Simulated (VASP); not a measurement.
# ScFeGe with r2SCAN + rVV10: from relaxation to properties, part 2 of 8

Aim: relax ScFeGe with r2SCAN + rVV10, compute its properties on that cell and hold them against experiment. The start is a computed cell from the Materials Project.

VASP 6.6.1; r2SCAN with rVV10, spin-polarised from a ferromagnetic start; plane waves and PAW (Sc_sv, Fe, Ge_d).

So far: Set-up; Relaxing cell and atoms (r2SCAN + rVV10).

## 2. Relaxing cell and atoms (r2SCAN + rVV10) (continued)

OUTCAR, selected parts (step 2):

```text
ion  position               nearest neighbor table
   1  0.584  0.000  0.500-   7 2.74   9 2.80   9 2.80   8 2.80   8 2.80   4 3.06   4 3.06   6 3.09
                             6 3.09   5 3.09   5 3.09   3 3.43   3 3.43   2 3.43   2 3.43
   2  0.416  0.416  0.500-   7 2.74   9 2.80   9 2.80   8 2.80   8 2.80   5 3.06   5 3.06   6 3.09
                             6 3.09   4 3.09   4 3.09   3 3.43   3 3.43   1 3.43   1 3.43
   3  0.000  0.584  0.500-   7 2.74   8 2.80   8 2.80   9 2.80   9 2.80   6 3.06   6 3.06   4 3.09
                             4 3.09   5 3.09   5 3.09   1 3.43   2 3.43   1 3.43   2 3.43
   4  0.229  0.000  0.000-   7 2.49   7 2.49   8 2.61   9 2.61   5 2.62   6 2.62   1 3.06   1 3.06
                             3 3.09   3 3.09   2 3.09   2 3.09
   5  0.771  0.771  0.000-   7 2.49   7 2.49   8 2.61   9 2.61   4 2.62   6 2.62   2 3.06   2 3.06
                             3 3.09   3 3.09   1 3.09   1 3.09
   6  0.000  0.229  0.000-   7 2.49   7 2.49   9 2.61   8 2.61   5 2.62   4 2.62   3 3.06   3 3.06
                             1 3.09   1 3.09   2 3.09   2 3.09
   7  0.000  0.000  0.500-   5 2.49   5 2.49   4 2.49   4 2.49   6 2.49   6 2.49   2 2.74   1 2.74
                             3 2.74
   8  0.333  0.667  0.000-   4 2.61   6 2.61   5 2.61   3 2.80   3 2.80   1 2.80   1 2.80   2 2.80
                             2 2.80
   9  0.667  0.333  0.000-   6 2.61   4 2.61   5 2.61   1 2.80   1 2.80   3 2.80   3 2.80   2 2.80
                             2 2.80

  LATTYP: Found a hexagonal cell.
 ALAT       =     6.5852007981
 C/A-ratio  =     0.6000841054

 Subroutine GETGRP returns: Found 12 space group operations
 (whereof 12 operations were pure point group operations)

The static configuration has the point symmetry D_3h.

 Found     16 irreducible k-points:

   k-points           NKPTS =     16   k-points in BZ     NKDIM =     16   number of bands    NBANDS=     71

   dimension x,y,z NGX =    48 NGY =   48 NGZ =   28
   dimension x,y,z NGXF=    96 NGYF=   96 NGZF=   56

   ENCUT  =  410.0 eV  30.13 Ry    5.49 a.u.  10.87 10.87  6.52*2*pi/ulx,y,z

   NELECT =      99.0000    total number of electrons

 k-points in reciprocal lattice and weights: Automatic mesh
   0.00000000  0.00000000  0.00000000       0.010
   0.25000000  0.00000000  0.00000000       0.062
   0.50000000  0.00000000  0.00000000       0.031
   0.25000000  0.25000000  0.00000000       0.062
   0.00000000  0.00000000  0.16666667       0.021
   0.25000000  0.00000000  0.16666667       0.125
   0.50000000  0.00000000  0.16666667       0.062
   0.25000000  0.25000000  0.16666667       0.125
   0.00000000  0.00000000  0.33333333       0.021
[...]
0.50000000  0.00000000  0.50000000       0.031
   0.25000000  0.25000000  0.50000000       0.062

 average (electrostatic) potential at core
       1 -49.0021       2 -49.0021       3 -49.0021       4 -48.8041       5 -48.8041
       6 -48.8041       7 -77.6336       8 -77.1624       9 -77.1624

 E-fermi :   5.9898

 spin component 1
 k-point     1 :       0.0000    0.0000    0.0000
  band No.  band energies     occupation
    ...
     47       3.6132      1.00000
     48       3.6132      1.00000
     49       3.9829      1.00000
     50       5.0820      1.00000
     51       5.3642      1.00004
     52       6.1142      0.07027
     53       6.6165     -0.00004
     54       6.6165     -0.00004
     55       7.3500     -0.00000
     56       7.3500     -0.00000
    ...

 k-point     2 :       0.2500    0.0000    0.0000
  band No.  band energies     occupation
    ...
     48       4.1437      1.00000
     49       4.7597      1.00000
     50       5.0226      1.00000
     51       5.3774      1.00007
     52       5.5543      1.00433
     53       6.2820     -0.02934
     54       6.3848     -0.00866
     55       6.5781     -0.00013
     56       7.2512     -0.00000
     57       7.3036     -0.00000
    ...

 k-point     3 :       0.5000    0.0000    0.0000
  band No.  band energies     occupation
    ...
     49       4.9571      1.00000
     50       4.9826      1.00000
     51       5.5180      1.00212
     52       5.7706      1.03242
     53       5.9467      0.67768
     54       5.9922      0.48984
     55       6.5510     -0.00026
     56       6.7478     -0.00000
     57       7.1996     -0.00000
     58       8.4293     -0.00000
    ...

 k-point     4 :       0.2500    0.2500    0.0000
  band No.  band energies     occupation
    ...
     48       4.1994      1.00000
     49       5.0763      1.00000
     50       5.3570      1.00004
     51       5.4797      1.00092
     52       5.7785      1.03003
     53       6.0250      0.35347
     54       6.1207      0.05705
     55       6.3983     -0.00695
     56       6.9393     -0.00000
     57       7.0882     -0.00000
    ...

 k-point     5 :       0.0000    0.0000    0.1667
  band No.  band energies     occupation
    ...
     47       3.7700      1.00000
     48       3.7700      1.00000
     49       3.8461      1.00000
     50       3.9861      1.00000
     51       4.8310      1.00000
     52       6.0708      0.18639
     53       6.1940     -0.02719
     54       6.1940     -0.02719
     55       7.1758     -0.00000
     56       7.1758     -0.00000
    ...

 k-point     6 :       0.2500    0.0000    0.1667
  band No.  band energies     occupation
    ...
     49       4.2884      1.00000
     50       4.6719      1.00000
     51       4.8132      1.00000
     52       5.3917      1.00010
     53       5.7832      1.02822
     54       6.1005      0.10194
     55       7.0877     -0.00000
     56       7.4274     -0.00000
     57       7.4593     -0.00000
     58       7.6453     -0.00000
    ...

  Total       -0.0313309     -0.0313309      0.0124497      0.0000000     -0.0000000      0.0000000
  in kB       -0.3428978     -0.3428978      0.1362542      0.0000000     -0.0000000      0.0000000
  external PRESSURE =      -0.1831804 kB  Pullay stress =       0.0000000 kB

  energy-cutoff  :      410.00
  volume of cell :      146.39
      direct lattice vectors                 reciprocal lattice vectors
     6.571721007  0.000000000 -0.000000000     0.152167141  0.087853740  0.000000000
    -3.285860504  5.691277339 -0.000000000    -0.000000000  0.175707480  0.000000000
    -0.000000000 -0.000000000  3.914083014     0.000000000  0.000000000  0.255487683

 POSITION                                       TOTAL-FORCE (eV/Angst)
 -----------------------------------------------------------------------------------
      3.83608      0.00000      1.95704         0.006899      0.000000     -0.000000
      1.36782      2.36913      1.95704        -0.003450     -0.005975      0.000000
     -1.91804      3.32215      1.95704        -0.003450      0.005975     -0.000000
      1.51783      0.00000     -0.00000         0.009597      0.000000     -0.000000
      2.52695      4.37680     -0.00000        -0.004798     -0.008311      0.000000
     -0.75892      1.31448      3.91408        -0.004798      0.008311     -0.000000
      0.00000     -0.00000      1.95704         0.000000      0.000000      0.000000
     -0.00000      3.79418      3.91408         0.000000      0.000000      0.000000
      3.28586      1.89709      3.91408         0.000000      0.000000      0.000000
 -----------------------------------------------------------------------------------
    total drift:                                0.000239      0.000413      0.000000

  FREE ENERGIE OF THE ION-ELECTRON SYSTEM (eV)
  ---------------------------------------------------
  free  energy   TOTEN  =      -121.5396816681 eV

  energy  without entropy=     -121.5476985040  energy(sigma->0) =     -121.54235395

 reached required accuracy - stopping structural energy minimisation

 total charge
# of ion       s       p       d       tot
------------------------------------------
    1        2.185   6.165   1.062   9.412
    2        2.185   6.165   1.062   9.412
    3        2.185   6.165   1.062   9.412
    4        0.418   0.503   6.110   7.031
    5        0.418   0.503   6.110   7.031
    6        0.418   0.503   6.110   7.031
    7        1.095   1.439  10.071  12.605
    8        1.101   1.455  10.005  12.561
    9        1.101   1.455  10.005  12.561
--------------------------------------------------
tot         11.105  24.352  51.599  87.055

 magnetization (x)
# of ion       s       p       d       tot
------------------------------------------
    1       -0.012  -0.016  -0.110  -0.138
    2       -0.012  -0.016  -0.110  -0.138
    3       -0.012  -0.016  -0.110  -0.138
    4        0.030   0.016   2.868   2.914
    5        0.030   0.016   2.868   2.914
    6        0.030   0.016   2.868   2.914
    7        0.010   0.008  -0.016   0.002
    8        0.006   0.002  -0.001   0.006
    9        0.006   0.002  -0.001   0.006
--------------------------------------------------
tot          0.075   0.012   8.255   8.343

[... 6 further parts left out ...]
```

The magnetic state follows from one typed start and may not be the lowest. Experiment finds antiferromagnetic order in this phase (below 36 K, arxiv:2009.14387), so this ferromagnetic run describes another state. The k-mesh is coarse for a metal. SCAN-type functionals tend to overstate the moments of itinerant magnets. The PAW data sets were made with PBE, which is usual practice but a small mismatch for other functionals. The run keeps the 12 symmetry operations of its start, so it cannot find a distortion of lower symmetry.

The steps of the relaxation:

| step | energy less that of the first step (eV) | largest force (eV/Å) | pressure (GPa) | volume (Å³) |
| --- | --- | --- | --- | --- |
| 1 | 0.0000 | 0.0222 | -1.38 | 148.41 |
| 2 | -0.0054 | 0.0928 | 0.94 | 145.38 |
| 3 | -0.0086 | 0.0620 | 0.06 | 146.50 |
| 4 | -0.0086 | 0.0611 | -0.01 | 146.54 |
| 5 | -0.0092 | 0.0405 | 0.00 | 146.50 |
| 6 | -0.0098 | 0.0177 | 0.00 | 146.44 |
| 7 | -0.0098 | 0.0183 | -0.01 | 146.43 |
| 8 | -0.0099 | 0.0141 | 0.08 | 146.39 |
| 9 | -0.0099 | 0.0125 | 0.06 | 146.38 |
| 10 | -0.0099 | 0.0101 | 0.10 | 146.35 |
| 11 | -0.0099 | 0.0096 | -0.02 | 146.39 |

| conventional cell, symmetrised | before | after | change |
| --- | --- | --- | --- |
| a (Å) | 6.585 | 6.572 | -0.2 % |
| b (Å) | 6.585 | 6.572 | -0.2 % |
| c (Å) | 3.952 | 3.914 | -1.0 % |
| volume (Å³/atom) | 16.49 | 16.27 | -1.4 % |

Final coordinates:

```xyz
9
Lattice="6.5717 0.0000 0.0000 -3.2859 5.6913 0.0000 0.0000 0.0000 3.9141" Properties=species:S:1:pos:R:3 pbc="T T T"
Sc    3.8361    0.0000    1.9570
Sc    1.3678    2.3691    1.9570
Sc   -1.9180    3.3221    1.9570
Fe    1.5178    0.0000    0.0000
Fe    2.5269    4.3768    0.0000
Fe   -0.7589    1.3145    0.0000
Ge    0.0000    0.0000    1.9570
Ge    0.0000    3.7942    0.0000
Ge    3.2859    1.8971    0.0000
```

Numbers from this step:

```
electrons                                         : 99
bands                                             : 71
irreducible k-points                              : 16
symmetry operations                               : 12
free energy (TOTEN)                               : -121.5397 eV
energy at zero smearing                           : -121.5424 eV
Fermi energy                                      : 5.990 eV
pressure                                          : -0.01832 GPa
moment of the cell, from the last line of the log : 8.012 μB
metallic                                          : yes
SCF cycles over all ionic steps                   : 95
```

Spin moment in the PAW sphere by atom:

| atom | spin moment in the PAW sphere (μB) |
| --- | --- |
| Sc1 | -0.14 |
| Sc2 | -0.14 |
| Sc3 | -0.14 |
| Fe4 | 2.91 |
| Fe5 | 2.91 |
| Fe6 | 2.91 |
| Ge7 | 0.00 |
| Ge8 | 0.01 |
| Ge9 | 0.01 |

It ends with a largest force of 0.010 eV/Å and a pressure of -0.02 GPa.

Measured cost of this study's runs, whether or not they are used above (VASP, r2SCAN+rVV10, spin-polarised, ScFeGe, 9 atoms, cutoff 410 eV), all on 8 MPI ranks of AMD EPYC 7R43 (Zen 3), shared host:

| run | k-mesh | runs | wall time |
| --- | --- | --- | --- |
| cell relaxation | 4×4×6 | 2 | 9 to 39 min each |
| SCF | 4×4×6 | 1 | 10 min |
| SCF and bands | 4×4×6 | 1 | 24 min |
| SCF and DOS | 6×6×9 | 1 | 15 min |
| SCF and optical response | 6×6×9 | 1 | 20 min |

(Part 2 of 8 ends here.)

[Lines on the potential files, build, host, timing and source positions are cut from VASP's logs without a mark.]

[Logs are printed without paths, hosts, clocks, repeated set-up lines and the standing remarks that a program may print on its own settings, such as how far it seeks lower states.]

[Hosts, paths, dates, database ids (printed as entryN), source tags and the programs' standing remarks are cut or masked in the printed files.]

[A measured line is paired with the nearest computed mode of its activity, which favours agreement.]

[In band tables of VASP the shares of atoms and orbitals are scaled to a sum of 1 inside the atoms' spheres.]
